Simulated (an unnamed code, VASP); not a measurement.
# Li2O (Fm-3m) in two plane-wave programs

Aim: how closely do two programs agree when they are given the same cell, functional and k mesh? The cell is taken from a series of runs on this material, whose earlier steps may have relaxed, scaled, displaced or heated it; both programs get it as it stands.

Program: the unnamed code. Level of theory: plane waves, with VASP 6.6.1 beside it; PBE0. Results are calculated unless marked as measured.

## Step 1: Set-up

Symmetry: Fm-3m, No. 225, cubic system. The conventional cell has a = 4.578 Å, b = 4.578 Å, c = 4.578 Å, α = 90.00°, β = 90.00°, γ = 90.00°. Nearest to Li lie 4 O at 1.98 Å. O has 8 Li at 1.98 Å nearest. Farther neighbours and most contacts between anions are not listed.

## Step 2: unnamed code: single point, PBE0

The unnamed code runs on its PAW soft_1 files.

With cell and atoms fixed, the geometry can't cause a difference; cores, projectors, grids and the points listed under the comparison can.

input.yaml

```yaml
crystal:
  lattice:
    - [0.0, 2.28906309, 2.28906309]
    - [2.28906309, 0.0, 2.28906309]
    - [2.28906309, 2.28906309, 0.0]
  atoms:
    - { symbol: Li, position: [0.75, 0.75, 0.75] }
    - { symbol: Li, position: [0.25, 0.25, 0.25] }
    - { symbol: O, position: [0.0, 0.0, 0.0] }
basis:
  ecutwfc: 420.0
  ecutrho_ratio: 4
  xc_grid: 2
  fft_grid_basis: typed
  precision: f64
kpoints:
  mp_grid: { grid: [3, 3, 3] }
  band_path: { path: [VBM, CBM], npoints: 1 }
hamiltonian:
  xc: pbe0
  pseudopotentials:
    kind: paw
    paw: { folder: soft_1, Li: "soft_1/Li.paw", O: "soft_1/O.paw" }
scf:
  max_iter: 100
  occupations: { method: fixed }
output:
  forces: true
checkpoint:
  write: "../host.hyb2.run"
  compress: false
  write_wavefunctions: true
  write_every: 100000
```

Command:

```console
> dft run input.yaml --threads 4 --pin off --max-ram 14131MiB --backend cpu --events-out ev --progress --plain --runs-dir out
```

Numbers of over 12 decimals in the logs are rounded to 6 here.

Log:

```text
Engine: dft, aarch64-unknown-linux-gnu
Pseudopotentials: kind: paw
Pseudopotential: Li, paw, valence charge 3, recommended cutoff 420 eV (normal), soft_1/Li.paw
Pseudopotential: O, paw, valence charge 6, recommended cutoff 420 eV (normal), soft_1/O.paw
Functional definition: PBE0
  parameter a = 0.25
  parameter kappa = 0.804
  parameter beta = 0.066725
  exchange = (1 - a)*pbe_x(kappa = kappa, mu = beta*pi^2/3) + a*exact_x
  correlation = pbe_c(beta = beta)
davidson cushion auto → on  (no smearing: the cushion is to keep the highest requested band from converging to the state above it; pin scf.eigensolver.cushion to override)
Crystal: 3 atoms, lattice volume = 23.989 Å³
Basis set: ecut = 420 eV, 459 PW (Γ), exchange–correlation on 48×48×48 points (8 copies of the dense FFT grid, shifted against one another)
Bands: 10, of which v1, the nominal top of the filled ones, is band 6 counted from 1 (5 counted from 0)
Symmetry: 48 space group operations
Space group: Fm-3m (ITA 225), of the structure as read, at distance tolerance 2.9e-5 Å
k-points: 4 of 27
Non-local potential: Li, projectors of the file, l = 0: 3, l = 1: 2, l = 2: 1
Non-local potential: O, projectors of the file, l = 0: 2, l = 1: 2, l = 2: 1
PAW form: soft (Blöchl's): semilocal exchange-correlation on the pseudo side does not see the compensation charge
PAW frozen core: O, regenerated for the run's functional, and the local potential with it (the file was generated under x = pbe(κ = 0.804, μ = 0.219515), c = pbe(β = 0.066725))
PAW one-centre angular grid: Li, 110 points (default); XC on 96 Gauss nodes
PAW one-centre angular grid: O, 110 points (default); XC on 64 Gauss nodes
Initial density: superposition of atomic densities (chi_scale 0.1, normalization cell, long waves kept (reshape's long-wave potential 0.00 eV rms))
Initial wavefunctions: pseudopotential atomic-orbital guess
Functional: x = pbe(κ = 0.804, μ = 0.219515), c = pbe(β = 0.066725), warm-up for x = 0.75 pbe(κ = 0.804, μ = 0.219515) + 0.25 exact, c = pbe(β = 0.066725)
SCF iter   1: F=—  HF=-979.852169 eV  |F-HF|=—  |Δ(HF+E_count)|=         —  Δρ=4.93e-2  dr2=4.13e-1  ethr=1.00e-1  ⟨swp⟩=5.2  Hψ=150  notcnv=0
preconditioner: auto → none  [insulator: Δε(μ)=5.328 eV  Ē_g=16.066 eV  n_scr=8 (ndim 8)  ℏωp=21.4 eV  f_vac=0.000]
SCF iter   2: F=—  HF=-979.797325 eV  |F-HF|=—  |Δ(HF+E_count)|=   5.48e-2  Δρ=2.60e-2  dr2=9.50e-2  ethr=3.44e-3  ⟨swp⟩=3.0  Hψ=101  notcnv=0  defer=1
SCF iter   3: F=—  HF=-979.846734 eV  |F-HF|=—  |Δ(HF+E_count)|=   4.94e-2  Δρ=1.36e-2  dr2=3.62e-2  ethr=7.92e-4  ⟨swp⟩=3.2  Hψ=113  notcnv=0  defer=1
iter 4 solved again at ethr=9.24e-7 eV; its pass at ethr=3.02e-4 eV (dr2=1.11e-4 eV) is discarded
SCF iter   4: F=-979.838351 eV  HF=-979.838211 eV  |F-HF|=1.40e-4  |Δ(HF+E_count)|=   8.52e-3  Δρ=1.19e-3  dr2=1.45e-4  ethr=9.24e-7  ⟨swp⟩=3.8  Hψ=236  notcnv=0
SCF 1 stopped early in 4 iterations: F = -979.838351 eV  dr2 = 1.45e-4
  greatest PAW one-centre occupation: 1.000 electrons in one spin orbital (limit 2), on the Li atom at site 1 (counted from 0), in its partial waves of l = 0
Initial density: handed on by an earlier stage of this run
Initial wavefunctions: those handed on with the density
Functional: x = 0.75 pbe(κ = 0.804, μ = 0.219515) + 0.25 exact, c = pbe(β = 0.066725)
Frozen-core exchange: fock
SCF iter   1: F=—  HF=-979.961081 eV  |F-HF|=—  |Δ(HF+E_count)|=         —  Δρ=6.00e-3  dr2=8.72e-3  ethr=1.21e-5  ⟨swp⟩=4.8  Hψ=178  notcnv=0
preconditioner: auto → none  [insulator: Δε(μ)=7.892 eV  Ē_g=19.324 eV  n_scr=8 (ndim 8)  ℏωp=21.4 eV  f_vac=0.000]
SCF iter   2: F=—  HF=-979.959105 eV  |F-HF|=—  |Δ(HF+E_count)|=   1.98e-3  Δρ=2.71e-3  dr2=1.31e-3  ethr=1.21e-5  ⟨swp⟩=3.0  Hψ=109  notcnv=0
SCF iter   3: F=—  HF=-979.962482 eV  |F-HF|=—  |Δ(HF+E_count)|=   3.38e-3  Δρ=7.72e-4  dr2=1.82e-4  ethr=6.18e-6  ⟨swp⟩=3.0  Hψ=107  notcnv=0
SCF iter   4: F=—  HF=-979.962437 eV  |F-HF|=—  |Δ(HF+E_count)|=   4.54e-5  Δρ=3.48e-5  dr2=9.31e-6  ethr=1.19e-6  ⟨swp⟩=2.8  Hψ=100  notcnv=0
SCF iter   5: F=-979.962481 eV  HF=-979.962483 eV  |F-HF|=1.78e-6  |Δ(HF+E_count)|=   4.61e-5  Δρ=1.01e-4  dr2=3.91e-6  ethr=2.26e-9  ⟨swp⟩=4.2  Hψ=162  notcnv=0
SCF 2 stopped early in 5 iterations: F = -979.962481 eV  dr2 = 3.91e-6
hybrid outer 1: dexx = +4.423e-3 eV, tail = 1.41e-5 eV
Frozen-core exchange: fock
SCF iter   1: F=—  HF=-979.962564 eV  |F-HF|=—  |Δ(HF+E_count)|=         —  Δρ=4.63e-5  dr2=5.89e-7  ethr=5.87e-7  ⟨swp⟩=2.0  Hψ=96  notcnv=0
preconditioner: auto → none  [insulator: Δε(μ)=7.885 eV  Ē_g=19.290 eV  n_scr=8 (ndim 8)  ℏωp=21.4 eV  f_vac=0.001]
SCF iter   2: F=-979.962564 eV  HF=-979.962564 eV  |F-HF|=4.70e-9  |Δ(HF+E_count)|=   8.81e-8  Δρ=1.25e-5  dr2=4.36e-8  ethr=4.76e-9  ⟨swp⟩=4.0  Hψ=134  notcnv=0
SCF 3 converged in 2 iterations: F = -979.962564 eV  dr2 = 4.36e-8
  Residual-converged pass: ⟨swp⟩=2.2  Hψ=82  notcnv=0  max |occ|·‖R‖ = 6.3e-6 eV (tolerance 6.7e-6 eV)  dr2=4.35e-8  dr2_onsite=1.72e-9  max |Δocc| = 0.0e0
hybrid outer 2: dexx = +1.192e-7 eV, tail = 9.23e-8 eV, Δε = 3.95e-3 eV (about 4.96e-4 eV left of the loop's levels)
NSCF: frozen V_eff on 16 k-points
NSCF: frozen V_eff on 16 k-points
[...]
hybrid SCF converged: 2 outer / 7 inner (+4 warm-up), last move |dexx| = 1.19e-7 eV, tail = 9.23e-8 eV
Stability not checked: this state was not tested for a lower state beside it, because the functional holds exact exchange (a hybrid, or Hartree-Fock), whose exchange loop this test does not read (fock_operator; see scf.lower_state_search)
Free energy (F): -979.962564 eV
Frozen-core exchange: fock
Harris-Foulkes:  -979.962564 eV  (|F-HF|=4.70e-9)
Internal energy: -979.962564 eV  (E = F + TS)
E sigma→0 (E₀):  -979.962564 eV
Fermi energy:    1.455684 eV
--- Per-component energies (eV) ---
  E_band       = -205.036957
  E_kinetic    = 206.827609
  E_local      = -576.250070  (includes V_loc(G=0)·N_el)
  E_nonlocal   = 12.739373
  E_hartree    = 191.076035
  E_xc         = -71.104865
  E_vxc        = -91.013745  (∫ρ·V_xc dr)
  E_exx        = -47.755430  (= α·E_x^exact, valence–valence)
  E_paw        = -184.456589  (= ΣΔE_a)
  E_vpaw       = -43.979681  (= ΣTr[D̂ρ^β])
  E_aug_tail   = 0.001384  (compensation charges beyond the density's cutoff)
  E_ewald      = -511.014697
  E_core_change = -0.025314  (= ΣΔE_core)
  E_smearing   = -0.000000  (= −TS)
  E_closure    = 0.000000  (closes the sum)
  Σ components = -979.962564   (vs F -979.962564, Δ=0.00e0)
--- Forces (eV/Å), atoms counted from 1 ---
  atom   1  Li    -0.00000000    -0.00000000     0.00000000
  atom   2  Li    -0.00000000    -0.00000000    -0.00000000
  atom   3  O      0.00000000    -0.00000000    -0.00000000
  max |Σ_I F_I| component: 8.33e-17 eV/Å
--- Band table (eV) ---
  k-point 0: bands = ["-44.0047", "-43.6443", "-15.5069", "1.4557", "1.4557", "1.4557", "9.3394", "16.2531"]
  k-point 1: bands = ["-43.9025", "-43.7227", "-15.3232", "-0.9327", "1.0752", "1.0752", "11.7526", "15.6794"]
  k-point 2: bands = ["-43.8975", "-43.7185", "-15.2795", "-0.0634", "0.2787", "0.2787", "9.6700", "17.5707"]
  k-point 3: bands = ["-43.8043", "-43.8039", "-15.2067", "-0.9481", "-0.1263", "0.4770", "11.3728", "15.2623"]
  guard bands above this table: 2 of the run's 10 bands. The solve was not asked for them (output.publish_guard_bands: true or output.eigenvalues: true publishes all)
```

It took 18 s on 4 threads of Arm Neoverse V1, shared host; peak memory 0.29 GiB.

## Step 3: VASP: single point, PBE0

The same cell, functional and mesh now go to VASP, with its own data sets.

Lines of VASP's logs that name or quote its potential files are left out.

The run reads the wave functions of an earlier VASP run, which isn't shown here.

INCAR

```
SYSTEM = Li2O
PREC = Accurate
ENCUT = 650
EDIFF = 1E-06
NELM = 100
ISMEAR = 0
SIGMA = 0.01
LREAL = .FALSE.
ALGO = Normal
LHFCALC = .TRUE.
AEXX = 0.25
GGA = PE
LASPH = .TRUE.
NBANDS = 12
PRECFOCK = Fast
LORBIT = 11
LWAVE = .FALSE.
LCHARG = .FALSE.
KPAR = 2
NCORE = 2
ISIF = 2
```

POSCAR

```
Li2O
1.0
    0.0000000000      2.2890630900      2.2890630900
    2.2890630900      0.0000000000      2.2890630900
    2.2890630900      2.2890630900      0.0000000000
Li O
2 1
Direct
    0.7500000000      0.7500000000      0.7500000000
    0.2500000000      0.2500000000      0.2500000000
    0.0000000000      0.0000000000      0.0000000000
```

KPOINTS

```
Automatic mesh
0
Gamma
3 3 3
0 0 0
```

The projector-augmented-wave data sets are Li_sv and O (PBE family, release 64).

Command:

```console
> mpirun -np 4 vasp_std
```

Log:

```text
[banner, memory and clock lines left out]
running    4 mpi-ranks, on    1 nodes
 distrk:  each k-point on    2 cores,    2 groups
 distr:  one band on    2 cores,    1 groups

 POSCAR found type information on POSCAR LiO
 POSCAR found :  2 types and       3 ions
 LDA part: xc-table for (Slater+PW92), standard interpolation
 found WAVECAR, reading the header
 POSCAR, INCAR and KPOINTS ok, starting setup
 FFT: planning ... GRIDC
 FFT: planning ... GRID_SOFT
 FFT: planning ... GRID
 reading WAVECAR
 the WAVECAR file was read successfully
 initial charge from wavefunction
 entering main loop
       N       E                     dE             d eps       ncg     rms          rms(c)
DAV:   1    -0.176531312690E+02   -0.17653E+02   -0.36917E-01    96   0.603E+00    0.300E-01
DAV:   2    -0.176551993775E+02   -0.20681E-02   -0.72454E-03   108   0.821E-01    0.209E-01
DAV:   3    -0.176545033042E+02    0.69607E-03   -0.84529E-04   124   0.234E-01    0.139E-01
DAV:   4    -0.176543043265E+02    0.19898E-03   -0.91955E-05   104   0.855E-02    0.856E-02
DAV:   5    -0.176542306689E+02    0.73658E-04   -0.44176E-05   100   0.714E-02    0.470E-02
DAV:   6    -0.176542103495E+02    0.20319E-04   -0.12759E-05   108   0.396E-02    0.262E-02
DAV:   7    -0.176542046093E+02    0.57402E-05   -0.34747E-06    96   0.197E-02    0.156E-02
DAV:   8    -0.176542033279E+02    0.12814E-05   -0.14216E-06    68   0.123E-02    0.950E-03
DAV:   9    -0.176542032176E+02    0.11029E-06   -0.62706E-07    64   0.845E-03
   1 F= -.17654203E+02 E0= -.17654203E+02  d E =-.243040E-77
```

Hardware: 4 MPI ranks of AMD EPYC 7R43 (Zen 3), shared host.

From OUTCAR (step 3):

```text
ion  position               nearest neighbor table
   1  0.750  0.750  0.750-   3 1.98   3 1.98   3 1.98   3 1.98   2 2.29   2 2.29   2 2.29   2 2.29
                             2 2.29   2 2.29
   2  0.250  0.250  0.250-   3 1.98   3 1.98   3 1.98   3 1.98   1 2.29   1 2.29   1 2.29   1 2.29
                             1 2.29   1 2.29
   3  0.000  0.000  0.000-   1 1.98   1 1.98   1 1.98   1 1.98   2 1.98   2 1.98   2 1.98   2 1.98

  LATTYP: Found a face centered cubic cell.
 ALAT       =     4.5781261800

 Subroutine GETGRP returns: Found 48 space group operations
 (whereof 48 operations were pure point group operations)

The static configuration has the point symmetry O_h .

 Found      4 irreducible k-points:

   k-points           NKPTS =      4   k-points in BZ     NKDIM =     27   number of bands    NBANDS=     12

   dimension x,y,z NGX =    28 NGY =   28 NGZ =   28
   dimension x,y,z NGXF=    56 NGYF=   56 NGZF=   56

   ENCUT  =  650.0 eV  47.77 Ry    6.91 a.u.   6.73  6.73  6.73*2*pi/ulx,y,z

   NELECT =      12.0000    total number of electrons

 k-points in reciprocal lattice and weights: Automatic mesh
   0.00000000  0.00000000  0.00000000       0.037
   0.33333333  0.00000000  0.00000000       0.296
   0.33333333  0.33333333  0.00000000       0.222
  -0.33333333  0.33333333  0.00000000       0.444

  exchange ACFDT corr.  =         0.00000000  see jH, gK, PRB 81, 115126

 average (electrostatic) potential at core
       1 -54.3441       2 -54.3441       3 -64.2355

 E-fermi :  -0.0362

 k-point     1 :       0.0000    0.0000    0.0000
  band No.  band energies     occupation
    ...
      2     -45.2617      2.00000
      3     -17.1220      2.00000
      4      -0.1671      2.00000
      5      -0.1671      2.00000
      6      -0.1671      2.00000
      7       7.7667      0.00000
      8      14.6418      0.00000
      9      14.6418      0.00000
     10      14.6419      0.00000
     11      21.8891      0.00000
    ...

 k-point     2 :       0.3333    0.0000    0.0000
  band No.  band energies     occupation
    ...
      2     -45.3401      2.00000
      3     -16.9308      2.00000
      4      -2.5419      2.00000
      5      -0.5433      2.00000
      6      -0.5433      2.00000
      7      10.1721      0.00000
      8      14.0885      0.00000
      9      15.0076      0.00000
     10      15.0076      0.00000
     11      20.0267      0.00000
    ...

 k-point     3 :       0.3333    0.3333    0.0000
  band No.  band energies     occupation
    ...
      2     -45.3360      2.00000
      3     -16.8849      2.00000
      4      -1.6807      2.00000
      5      -1.3349      2.00000
      6      -1.3349      2.00000
      7       8.0920      0.00000
      8      15.9596      0.00000
      9      15.9596      0.00000
     10      16.9818      0.00000
     11      17.4101      0.00000
    ...

  Total       -0.1789655     -0.1789655     -0.1789655      0.0000000      0.0000000      0.0000000
  in kB      -11.9529938    -11.9529938    -11.9529938      0.0000000      0.0000000      0.0000000
  external PRESSURE =     -11.9529938 kB  Pullay stress =       0.0000000 kB

  energy-cutoff  :      650.00
  volume of cell :       23.99
      direct lattice vectors                 reciprocal lattice vectors
     0.000000000  2.289063090  2.289063090    -0.218429978  0.218429978  0.218429978
     2.289063090  0.000000000  2.289063090     0.218429978 -0.218429978  0.218429978
     2.289063090  2.289063090  0.000000000     0.218429978  0.218429978 -0.218429978

 POSITION                                       TOTAL-FORCE (eV/Angst)
 -----------------------------------------------------------------------------------
      3.43359      3.43359      3.43359        -0.000000     -0.000000     -0.000000
      1.14453      1.14453      1.14453         0.000000      0.000000      0.000000
      0.00000      0.00000      0.00000         0.000000      0.000000     -0.000000
 -----------------------------------------------------------------------------------
    total drift:                                0.000000     -0.000000     -0.000001

  FREE ENERGIE OF THE ION-ELECTRON SYSTEM (eV)
  ---------------------------------------------------
  free  energy   TOTEN  =       -17.6542032176 eV

  energy  without entropy=      -17.6542032176  energy(sigma->0) =      -17.65420322

 total charge
# of ion       s       p       d       tot
------------------------------------------
    1        2.035   0.095   0.000   2.130
    2        2.035   0.095   0.000   2.130
    3        1.536   3.542   0.000   5.077
--------------------------------------------------
tot          5.605   3.731   0.000   9.337

[... 1 further part left out ...]
```

The run ends at a pressure of -1.20 GPa.

## Step 4: Comparison

Known differences besides the potentials themselves: exact exchange at q = 0 is treated differently, which shows on coarse meshes; VASP keeps PBE cores, the unnamed code makes them for the functional; fixed occupations in the unnamed code, narrow Gaussian smearing in VASP; the cutoff is 420 eV in the unnamed code and 650 eV in VASP; VASP takes a coarser grid for exact exchange (PRECFOCK = Fast). Total energies have different zeros and are not compared.

The two programs side by side:

```csv
quantity,unnamed code,VASP,difference
gap on the k mesh (eV),7.884,7.934,-0.050
```

A gap on the mesh is an upper bound, since the band edges may lie between its points.

## Step 5: Results

| Quantity | Value |
| --- | --- |
| difference in gap on the k mesh (single point, PBE0) | -0.050 eV |

In words: The difference in gap on the k mesh is -0.050 eV (single point, PBE0), within the 0.08 eV picked in this series as the mark of a large difference. How closely two codes agree says nothing of how well the functional describes the real material.

[Lines on the potential files, build, host, timing and source positions are cut from VASP's logs without a mark.]

[Logs are printed without paths, hosts, clocks, repeated set-up lines and the standing remarks that a program may print on its own settings, such as how far it seeks lower states.]

[Hosts, paths, dates, database ids (printed as entryN), source tags and the programs' standing remarks are cut or masked in the printed files.]

[VASP runs that did not converge can be left out without a line of their own.]
